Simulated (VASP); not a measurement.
# CaPd (Pm-3m) in VASP: settings compared, part 2 of 2

VASP 6.6.1.

### Step 3. Single point, LDA

This run uses another cell than the first one, of 20.04 Å³/atom, 1.008 times its volume.

Input file INCAR:

```
SYSTEM = CaPd
PREC     = Accurate       ! precision mode
ENCUT    = 500            ! plane-wave cutoff, eV
EDIFF    = 1E-6           ! SCF threshold, eV
ISMEAR   = 1              ! smearing method
SIGMA    = 0.1            ! smearing width, eV
LREAL    = .False.        ! projectors in reciprocal space
LASPH    = .True.         ! aspherical terms in the spheres
NELM     = 120            ! most SCF steps
ALGO     = Normal         ! electronic algorithm
ISIF     = 2              ! what is computed and relaxed
LWAVE    = .False.        ! write WAVECAR
LCHARG   = .True.         ! write CHGCAR
GGA      = CA             ! functional
LELF     = .True.         ! ELF
LVHAR    = .True.       
NBANDS   = 17             ! bands
GGA_COMPAT= .False.
```

Input file KPOINTS:

```
Automatic mesh
0
Gamma
  6 6 6
  0 0 0
```

Input file POSCAR:

```
CaPd
1.0
    3.4220881608      0.0000000000      0.0000000000
    0.0000000000      3.4220881608      0.0000000000
    0.0000000000      0.0000000000      3.4220881608
Ca Pd
1 1
Direct
    0.0000000000      0.0000000000      0.0000000000
    0.5000000000      0.5000000000      0.5000000000
```

Potentials or basis: VASP PAW LDA potentials, release 64 (Ca_sv, Pd).

Launch:

```
$ cat potpaw_LDA.64/Ca_sv/POTCAR potpaw_LDA.64/Pd/POTCAR > POTCAR
$ mpirun -np 1 vasp_std > vasp.out
```

OUTCAR:

```text
SYSTEM = CaPd
   PREC = Accurate
   ENCUT = 500
   EDIFF = 1E-6
   ISMEAR = 1
   LREAL = .False.
   LASPH = .True.
   NELM = 120
   ISIF = 2
   GGA = CA

 ion  position               nearest neighbor table
   1  0.000  0.000  0.000-   2 2.96   2 2.96   2 2.96   2 2.96   2 2.96   2 2.96   2 2.96   2 2.96

   2  0.500  0.500  0.500-   1 2.96   1 2.96   1 2.96   1 2.96   1 2.96   1 2.96   1 2.96   1 2.96

  LATTYP: Found a simple cubic cell.
 ALAT       =     3.4220881608

  Lattice vectors:

 A1 = (   3.4220881608,   0.0000000000,   0.0000000000)
 A2 = (   0.0000000000,   3.4220881608,   0.0000000000)
 A3 = (   0.0000000000,   0.0000000000,   3.4220881608)

Analysis of symmetry for initial positions (statically):
=====================================================================
 Subroutine PRICEL returns:
 Original cell was already a primitive cell.

 Routine SETGRP: Setting up the symmetry group for a
 simple cubic supercell.

 Subroutine GETGRP returns: Found 48 space group operations
 (whereof 48 operations were pure point group operations)
 out of a pool of 48 trial point group operations.

The static configuration has the point symmetry O_h .

Analysis of symmetry for dynamics (positions and initial velocities):
[... 154 lines left out ...]

 E-fermi :   5.5756     XC(G=0): -11.2091

 val. band max:        5.5557270909   @ k =   0.5000   0.3333   0.0000
 cond. band min:       6.0143662101   @ k =   0.5000   0.5000   0.0000
 fundamental gap:      0.4586391192
 Fermi energy:         5.5756003629

 k-point     1 :       0.0000    0.0000    0.0000
  band No.  band energies     occupation
      1     -34.0170      2.00000
      2     -15.2352      2.00000
      3     -15.2352      2.00000
      4     -15.2352      2.00000
      5       0.3571      2.00000
      6       2.1519      2.00000
[... 377 lines left out ...]
      4     -15.4880      2.00000
      5       2.8530      2.00000
      6       2.8530      2.00000
[... 9 lines left out ...]
     16      14.2762      0.00000
     17      14.2762      0.00000

------------------------ aborting loop because EDIFF is reached ----------------------------------------

  FORCE on cell =-STRESS in cart. coord.  units (eV):
  Direction    XX          YY          ZZ          XY          YZ          ZX
  --------------------------------------------------------------------------------------
  -------------------------------------------------------------------------------------
  Total        0.0819512      0.0819512      0.0819512      0.0000000     -0.0000000      0.0000000
  in kB        3.2763644      3.2763644      3.2763644      0.0000000     -0.0000000      0.0000000
  external PRESSURE =       3.2763644 kB  Pullay stress =       0.0000000 kB

 VOLUME and BASIS-vectors are now :
 -----------------------------------------------------------------------------
  energy-cutoff  :      500.00
  volume of cell :       40.08
      direct lattice vectors                 reciprocal lattice vectors
     3.422088161  0.000000000  0.000000000     0.292219240  0.000000000  0.000000000
     0.000000000  3.422088161  0.000000000     0.000000000  0.292219240  0.000000000
     0.000000000  0.000000000  3.422088161     0.000000000  0.000000000  0.292219240

 POSITION                                       TOTAL-FORCE (eV/Angst)
 -----------------------------------------------------------------------------------
      0.00000      0.00000      0.00000         0.000000      0.000000      0.000000
      1.71104      1.71104      1.71104         0.000000      0.000000      0.000000
 -----------------------------------------------------------------------------------
    total drift:                                0.000000      0.000000      0.000000

  FREE ENERGIE OF THE ION-ELECTRON SYSTEM (eV)
  ---------------------------------------------------
  free  energy   TOTEN  =        -9.9764893682 eV

  energy  without entropy=       -9.9737233097  energy(sigma->0) =       -9.97556735
```

stdout:

```text
POSCAR found type information on POSCAR CaPd
 POSCAR found :  2 types and       2 ions
 scaLAPACK will be used
 LDA part: xc-table for (Slater(with rela. corr.)+CA(PZ))
 , standard interpolation
 POSCAR, INCAR and KPOINTS ok, starting setup
 FFT: planning ... GRIDC
 FFT: planning ... GRID_SOFT
 FFT: planning ... GRID
 WAVECAR not read
 entering main loop
```

Wall time 20 s (1 thread of Intel Xeon 8259CL, shared host); peak memory 0.15 GiB.

What came out:

```yaml
Free_energy: -9.9765 eV
Pressure: 0.3 GPa
Band_gap_on_the_k_mesh: zero (band 10 reaches 6.11 eV, above the bottom of band 11 at 5.46 eV)
```

### Step 4. Single point, BLYP+D3(BJ)

This run uses another cell than the first one, of 20.39 Å³/atom, 1.026 times its volume.

Input file INCAR:

```
SYSTEM = CaPd
PREC = Accurate
ENCUT = 500
EDIFF = 1E-6
ISMEAR = 1
SIGMA = 0.1
LREAL = .FALSE.
LASPH = .TRUE.
NELM = 120
ALGO = Normal
ISIF = 2
LWAVE = .FALSE.
LCHARG = .TRUE.
GGA = B5
ALDAX = 1.0
AGGAX = 1.0
AGGAC = 1.0
ALDAC = 0.0
IVDW = 12
LELF = .TRUE.
LVHAR = .TRUE.
NBANDS = 17
VDW_S6 = 1.0
VDW_S8 = 2.6996
VDW_A1 = 0.4298
VDW_A2 = 4.2359
GGA_COMPAT = .FALSE.
```

Input file KPOINTS:

```
regular mesh
0
G
  6 6 6
  0 0 0
```

Input file POSCAR:

```
CaPd
1.0
    3.4419528322      0.0000000000      0.0000000000
    0.0000000000      3.4419528322      0.0000000000
    0.0000000000      0.0000000000      3.4419528322
Ca Pd
1 1
Direct
    0.0000000000      0.0000000000      0.0000000000
    0.5000000000      0.5000000000      0.5000000000
```

Potentials or basis: VASP PAW PBE potentials, release 64 (Ca_sv, Pd).

Launch:

```
$ cat potpaw_PBE.64/Ca_sv/POTCAR potpaw_PBE.64/Pd/POTCAR > POTCAR
$ mpirun -np 1 vasp_std > vasp.out
```

OUTCAR:

```text
SYSTEM = CaPd
   PREC = Accurate
   ENCUT = 500
   EDIFF = 1E-6
   ISMEAR = 1
   LREAL = .FALSE.
   LASPH = .TRUE.
   NELM = 120
   ISIF = 2
   GGA = B5
   IVDW = 12
 IVDW          = 12

 ion  position               nearest neighbor table
   1  0.000  0.000  0.000-   2 2.98   2 2.98   2 2.98   2 2.98   2 2.98   2 2.98   2 2.98   2 2.98

   2  0.500  0.500  0.500-   1 2.98   1 2.98   1 2.98   1 2.98   1 2.98   1 2.98   1 2.98   1 2.98

  LATTYP: Found a simple cubic cell.
 ALAT       =     3.4419528322

  Lattice vectors:

 A1 = (   3.4419528322,   0.0000000000,   0.0000000000)
 A2 = (   0.0000000000,   3.4419528322,   0.0000000000)
 A3 = (   0.0000000000,   0.0000000000,   3.4419528322)

Analysis of symmetry for initial positions (statically):
=====================================================================
 Subroutine PRICEL returns:
 Original cell was already a primitive cell.

 Routine SETGRP: Setting up the symmetry group for a
 simple cubic supercell.

 Subroutine GETGRP returns: Found 48 space group operations
 (whereof 48 operations were pure point group operations)
[... 157 lines left out ...]

  energy without entropy =       -7.16707948  energy(sigma->0) =       -7.16906211

 E-fermi :   6.1782     XC(G=0): -10.2238

 val. band max:        6.1617094673   @ k =   0.5000   0.3333   0.3333
 cond. band min:       6.5779198939   @ k =   0.5000   0.5000   0.0000
 fundamental gap:      0.4162104265
 Fermi energy:         6.1781897323

 k-point     1 :       0.0000    0.0000    0.0000
  band No.  band energies     occupation
      1     -34.1402      2.00000
      2     -15.1746      2.00000
      3     -15.1746      2.00000
      4     -15.1746      2.00000
      5       1.1264      2.00000
      6       2.8426      2.00000
[... 377 lines left out ...]
      4     -15.3940      2.00000
      5       3.4778      2.00000
      6       3.4778      2.00000
[... 9 lines left out ...]
     16      15.0077      0.00000
     17      15.0077      0.00000

------------------------ aborting loop because EDIFF is reached ----------------------------------------

 Edisp (eV)   -2.23604

 E8    (eV) :    -1.7016

  FORCE on cell =-STRESS in cart. coord.  units (eV):
  Direction    XX          YY          ZZ          XY          YZ          ZX
  --------------------------------------------------------------------------------------
  -------------------------------------------------------------------------------------
  Total       0.07662     0.07662     0.07662     0.00000    -0.00000     0.00000
  in kB       3.01052     3.01052     3.01052     0.00000    -0.00000     0.00000
  external pressure =        3.01 kB  Pullay stress =        0.00 kB

 VOLUME and BASIS-vectors are now :
 -----------------------------------------------------------------------------
  energy-cutoff  :      500.00
  volume of cell :       40.78
      direct lattice vectors                 reciprocal lattice vectors
     3.441952832  0.000000000  0.000000000     0.290532744  0.000000000  0.000000000
     0.000000000  3.441952832  0.000000000     0.000000000  0.290532744  0.000000000
     0.000000000  0.000000000  3.441952832     0.000000000  0.000000000  0.290532744

 POSITION                                       TOTAL-FORCE (eV/Angst)
 -----------------------------------------------------------------------------------
      0.00000      0.00000      0.00000         0.000000      0.000000      0.000000
      1.72098      1.72098      1.72098         0.000000      0.000000      0.000000
 -----------------------------------------------------------------------------------
    total drift:                                0.000000      0.000000      0.000000

  FREE ENERGIE OF THE ION-ELECTRON SYSTEM (eV)
  ---------------------------------------------------
  free  energy   TOTEN  =        -9.4060942169 eV

  energy  without entropy=       -9.4031202686  energy(sigma->0) =       -9.40510290
```

Wall time 37 s (1 thread of Intel Xeon 8259CL, shared host); peak memory 0.17 GiB.

What came out:

| Item | Value |
| --- | --- |
| Free energy | -9.4061 eV |
| Pressure | 0.3 GPa |
| Band gap on the k mesh | zero (band 10 reaches 6.75 eV, above the bottom of band 11 at 6.07 eV) |
| Dispersion energy per atom | -1.118 eV |

Levels at points of the mesh, in eV from the Fermi level:
```tsv
k point	band 7	band 8	band 9	band 10	band 11	band 12	band 13	band 14
(0.00, 0.00, 0.00)	-3.34	-1.90	-1.90	-1.90	3.24	3.24	5.92	5.92
(0.50, 0.00, 0.00)	-2.14	-2.14	-1.73	-1.28	-0.05	2.41	3.60	3.60
(0.50, 0.50, 0.00)	-2.47	-2.47	-1.25	0.40	1.93	1.93	3.68	5.45
(0.50, 0.50, 0.50)	-2.70	-1.22	-1.22	0.58	0.58	0.58	5.01	6.54
```

Caveat: the PAW data sets were made with another functional, which shifts forces and pressure a little; pairwise dispersion overbinds metals, which lowers pressure and volume.

### Step 5. The runs side by side

```tsv
level	potentials or basis	cell	gap on the mesh (eV)	pressure (GPa)
PBEsol+D3(BJ)	VASP PAW PBE potentials, release 64 (Ca_sv, Pd)	a = 3.413 Å, 2 atoms	none	0.1
LDA	VASP PAW LDA potentials, release 64 (Ca_sv, Pd)	a = 3.422 Å, 2 atoms	none	0.3
BLYP+D3(BJ)	VASP PAW PBE potentials, release 64 (Ca_sv, Pd)	a = 3.442 Å, 2 atoms	none	0.3
```

Alike in all rows: task single point; no spin polarisation; k mesh 6 × 6 × 6; cutoff (eV) 500; smearing methfessel-paxton 0.1 eV.

Caveats: the PAW data sets were made with another functional, which shifts forces and pressure a little (some runs); pairwise dispersion overbinds metals, which lowers pressure and volume (some runs).

Total energies depend on the potentials used, so only differences within one code and one set of settings carry meaning.
